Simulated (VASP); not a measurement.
# Bi2BrClO2 in VASP: further runs, part 2 of 2

VASP 6.6.1.

**4. Single point, PBEsol**

File INCAR:

```
  PREC = Accurate
  ENCUT = 520
  EDIFF = 1E-6
  ISMEAR = -1
  SIGMA = 0.02
  LREAL = Auto
  LASPH = T
  NELM = 60
  ALGO = Normal
  ISIF = 2
  LWAVE = F
  LCHARG = F
  GGA = PS
  NBANDS = 99
```

File KPOINTS:

```
Automatic mesh
0
Gamma
  2 2 2
  0.5 0.5 0.5
```

File POSCAR:

```
Bi2BrClO2
1.0
   -3.9474330000      3.9474330000      0.0000000000
    0.0000000000      0.0000000000     -7.8487820000
   -3.9474330000     -7.8948660000      0.0000000000
Bi Br Cl O
6 3 3 6
Direct
    0.1671943936      0.1577224339      0.3384547207
    0.5092067005      0.1514934419      0.0066974327
    0.8287598548      0.1574356378      0.6649067888
    0.3366068531      0.8217281357      0.6691834922
    0.6639464178      0.8397990924      0.3273950438
   -0.0052428164      0.8393850154     -0.0039816593
    0.3388201058      0.3536021258      0.6674274987
    0.6713126395      0.3556844871      0.3368004811
    0.0215368654      0.3592394336      0.0031662771
    0.1528681213      0.6767525203      0.3350099503
    0.5167620747      0.6612027191      0.0114148444
    0.8450540727      0.6695412103      0.6554332060
    0.5089388471      0.9997706651      0.5032055009
    0.8261955723      0.9947628817      0.1663783358
    0.1787265294      0.9909989856      0.8388248768
    0.0221078694      1.0016450960      0.5028874883
    0.3353893530      0.9988272066      0.1784681336
    0.6741417355      0.9932156352      0.8327061325
```

Potentials or basis: VASP PAW PBE potentials, release 64 (Bi_d, Br, Cl, O).

Command:

```sh
$ cat potpaw_PBE.64/Bi_d/POTCAR potpaw_PBE.64/Br/POTCAR potpaw_PBE.64/Cl/POTCAR potpaw_PBE.64/O/POTCAR > POTCAR
$ mpirun -np 1 vasp_std > vasp.out
```

OUTCAR:

```text
PREC = Accurate
   ENCUT = 520
   EDIFF = 1E-6
   ISMEAR = -1
   LREAL = Auto
   LASPH = T
   NELM = 60
   ISIF = 2
   GGA = PS

 ion  position               nearest neighbor table
   1  0.167  0.158  0.338-  16 2.24  17 2.30  13 2.35  14 2.40   7 3.15   8 3.17   8 3.22   9 3.22
                             5 3.74   5 3.75   6 3.80   4 3.82   3 3.90   2 3.91   3 3.91
   2  0.509  0.151  0.007-  14 2.25  15 2.34  17 2.37  18 2.38   9 3.17   8 3.20   7 3.25   9 3.30
                             5 3.63   6 3.68   6 3.75   4 3.83   1 3.91
   3  0.829  0.157  0.665-  13 2.27  18 2.33  16 2.38  15 2.45   7 3.14   8 3.16   7 3.23   9 3.25
                             6 3.73   5 3.77   4 3.82   4 3.86   1 3.90   1 3.91
   4  0.337  0.822  0.669-  16 2.37  15 2.37  18 2.39  13 2.43  12 2.96  10 3.02  12 3.12  11 3.13
                             3 3.82   1 3.82   2 3.83   3 3.86   6 3.89
   5  0.664  0.840  0.327-  17 2.26  14 2.27  13 2.36  16 2.46  11 2.99  10 3.00  12 3.06  10 3.15
                             2 3.63   1 3.74   1 3.75   3 3.77   6 3.92
   6  0.995  0.839  0.996-  18 2.26  15 2.30  14 2.35  17 2.42  11 3.05  10 3.11  12 3.15  11 3.20
                             2 3.68   3 3.73   2 3.75   1 3.80   4 3.89   5 3.92
   7  0.339  0.354  0.667-   3 3.14   1 3.15   3 3.23   2 3.25
   8  0.671  0.356  0.337-   3 3.16   1 3.17   2 3.20   1 3.22
[... 1007 lines left out ...]
     95       9.0918      0.00000
     96       9.2939      0.00000
 [bands above 96 left out]

------------------------ aborting loop because EDIFF is reached ----------------------------------------

  FORCE on cell =-STRESS in cart. coord.  units (eV):
  Direction    XX          YY          ZZ          XY          YZ          ZX
  --------------------------------------------------------------------------------------
  -------------------------------------------------------------------------------------
  Total       -7.0404918     -6.8329543     -4.3877233      0.7948115     -0.6232379     -1.1380293
  in kB      -30.7440107    -29.8377481    -19.1600553      3.4707369     -2.7215191     -4.9694801
  external PRESSURE =     -26.5806047 kB  Pullay stress =       0.0000000 kB

 VOLUME and BASIS-vectors are now :
 -----------------------------------------------------------------------------
  energy-cutoff  :      520.00
  volume of cell :      366.90
      direct lattice vectors                 reciprocal lattice vectors
    -3.947433000  3.947433000  0.000000000    -0.168886126  0.084443063  0.000000000
     0.000000000  0.000000000 -7.848782000     0.000000000  0.000000000 -0.127408304
    -3.947433000 -7.894866000  0.000000000    -0.084443063 -0.084443063  0.000000000

 POSITION                                       TOTAL-FORCE (eV/Angst)
 -----------------------------------------------------------------------------------
     -1.99602     -2.01207     -1.23793        -0.326634      0.072631      0.008851
     -2.03650      1.95718     -1.18904         0.584541     -0.006376     -0.200037
     -5.89615     -1.97788     -1.23568        -0.202709      0.188153      0.316673
     -3.97029     -3.95438     -6.44957         0.282112      0.123080     -0.938779
     -3.91325      0.03614     -6.59140        -0.389079     -0.452514      0.194458
     -7.85845     -3.93669     -6.58815        -0.346845      0.076503      0.075254
[... 10 lines left out ...]
     -2.02842     -0.08506     -7.83958         0.564565      0.568340      0.002240
     -5.94818     -3.91297     -7.79553        -0.030028     -0.176068     -0.028734
 -----------------------------------------------------------------------------------
    total drift:                                0.026770     -0.000549     -0.041982

  FREE ENERGIE OF THE ION-ELECTRON SYSTEM (eV)
  ---------------------------------------------------
  free  energy   TOTEN  =       -90.8653489819 eV

  energy  without entropy=      -90.8653489819  energy(sigma->0) =      -90.86534898
```

stdout:

```text
POSCAR found type information on POSCAR BiBrClO
 POSCAR found :  4 types and      18 ions
 scaLAPACK will be used
 -----------------------------------------------------------------------------
|                                                                             |
|                                                                             |
|     You enforced a specific xc type in the INCAR file but a different       |
|     I HOPE YOU KNOW WHAT YOU ARE DOING!                                     |
|                                                                             |
 -----------------------------------------------------------------------------

 LDA part: xc-table for (Slater+PW92), standard interpolation
 POSCAR, INCAR and KPOINTS ok, starting setup
 FFT: planning ... GRIDC
 FFT: planning ... GRID_SOFT
 FFT: planning ... GRID
 WAVECAR not read
 entering main loop
```

Wall time 6.7 min (1 thread of Oxide Virtual Turin-like, shared host); peak memory 0.49 GiB.

Results:

```yaml
Free_energy: -90.8653 eV
Pressure: -2.7 GPa
Largest_force: 0.988 eV/Å
Band_gap_on_the_k_mesh: 3.31 eV
```

Forces on the atoms (eV/Å):
```
Bi  -0.327  0.073  0.009
Bi   0.585 -0.006 -0.200
Bi  -0.203  0.188  0.317
Bi   0.282  0.123 -0.939
Bi  -0.389 -0.453  0.194
Bi  -0.347  0.077  0.075
Br  -0.114  0.046  0.044
Br   0.013 -0.021  0.185
Br   0.183 -0.093  0.295
Cl  -0.236  0.108  0.039
Cl   0.169  0.116 -0.240
Cl  -0.163 -0.272 -0.089
O   -0.046 -0.063  0.101
O   -0.293  0.261 -0.167
O    0.070  0.069  0.014
O    0.282 -0.546  0.388
O    0.565  0.568  0.002
O   -0.030 -0.176 -0.029
```

Caveat: the k points lie up to 0.59 Å⁻¹ apart; the atoms stand as in a frame of molecular dynamics; the PAW data sets were made with another functional, which shifts forces and pressure a little; spin-orbit coupling is left out, which moves the levels of the heavy elements; a shifted mesh leaves out Γ, where band edges can lie. A k mesh can miss the band edges.

**5. The runs side by side**

```csv
cell,smearing,gap on the mesh (eV),pressure (GPa),largest force (eV/Å)
"as given, atomic positions A",gaussian 0.1 eV,3.40,-3.7,0.33
"as given, atomic positions B",fermi-dirac 0.02 eV,3.31,-3.2,0.68
"as given, atomic positions C",fermi-dirac 0.02 eV,3.31,-2.7,0.99
```

Alike in all rows: task single point; level PBEsol; potentials or basis VASP PAW PBE potentials, release 64 (Bi_d, Br, Cl, O); no spin polarisation; k mesh 2 × 2 × 2, shifted; cutoff (eV) 520.

Caveats: all runs use coarse meshes; the PAW data sets were made with another functional, which shifts forces and pressure a little; spin-orbit coupling is left out, which moves the levels of the heavy elements; a shifted mesh leaves out Γ, where band edges can lie; the atoms stand as in a frame of molecular dynamics (at least some runs).

Absolute energies hang on the potentials; compare differences alone.
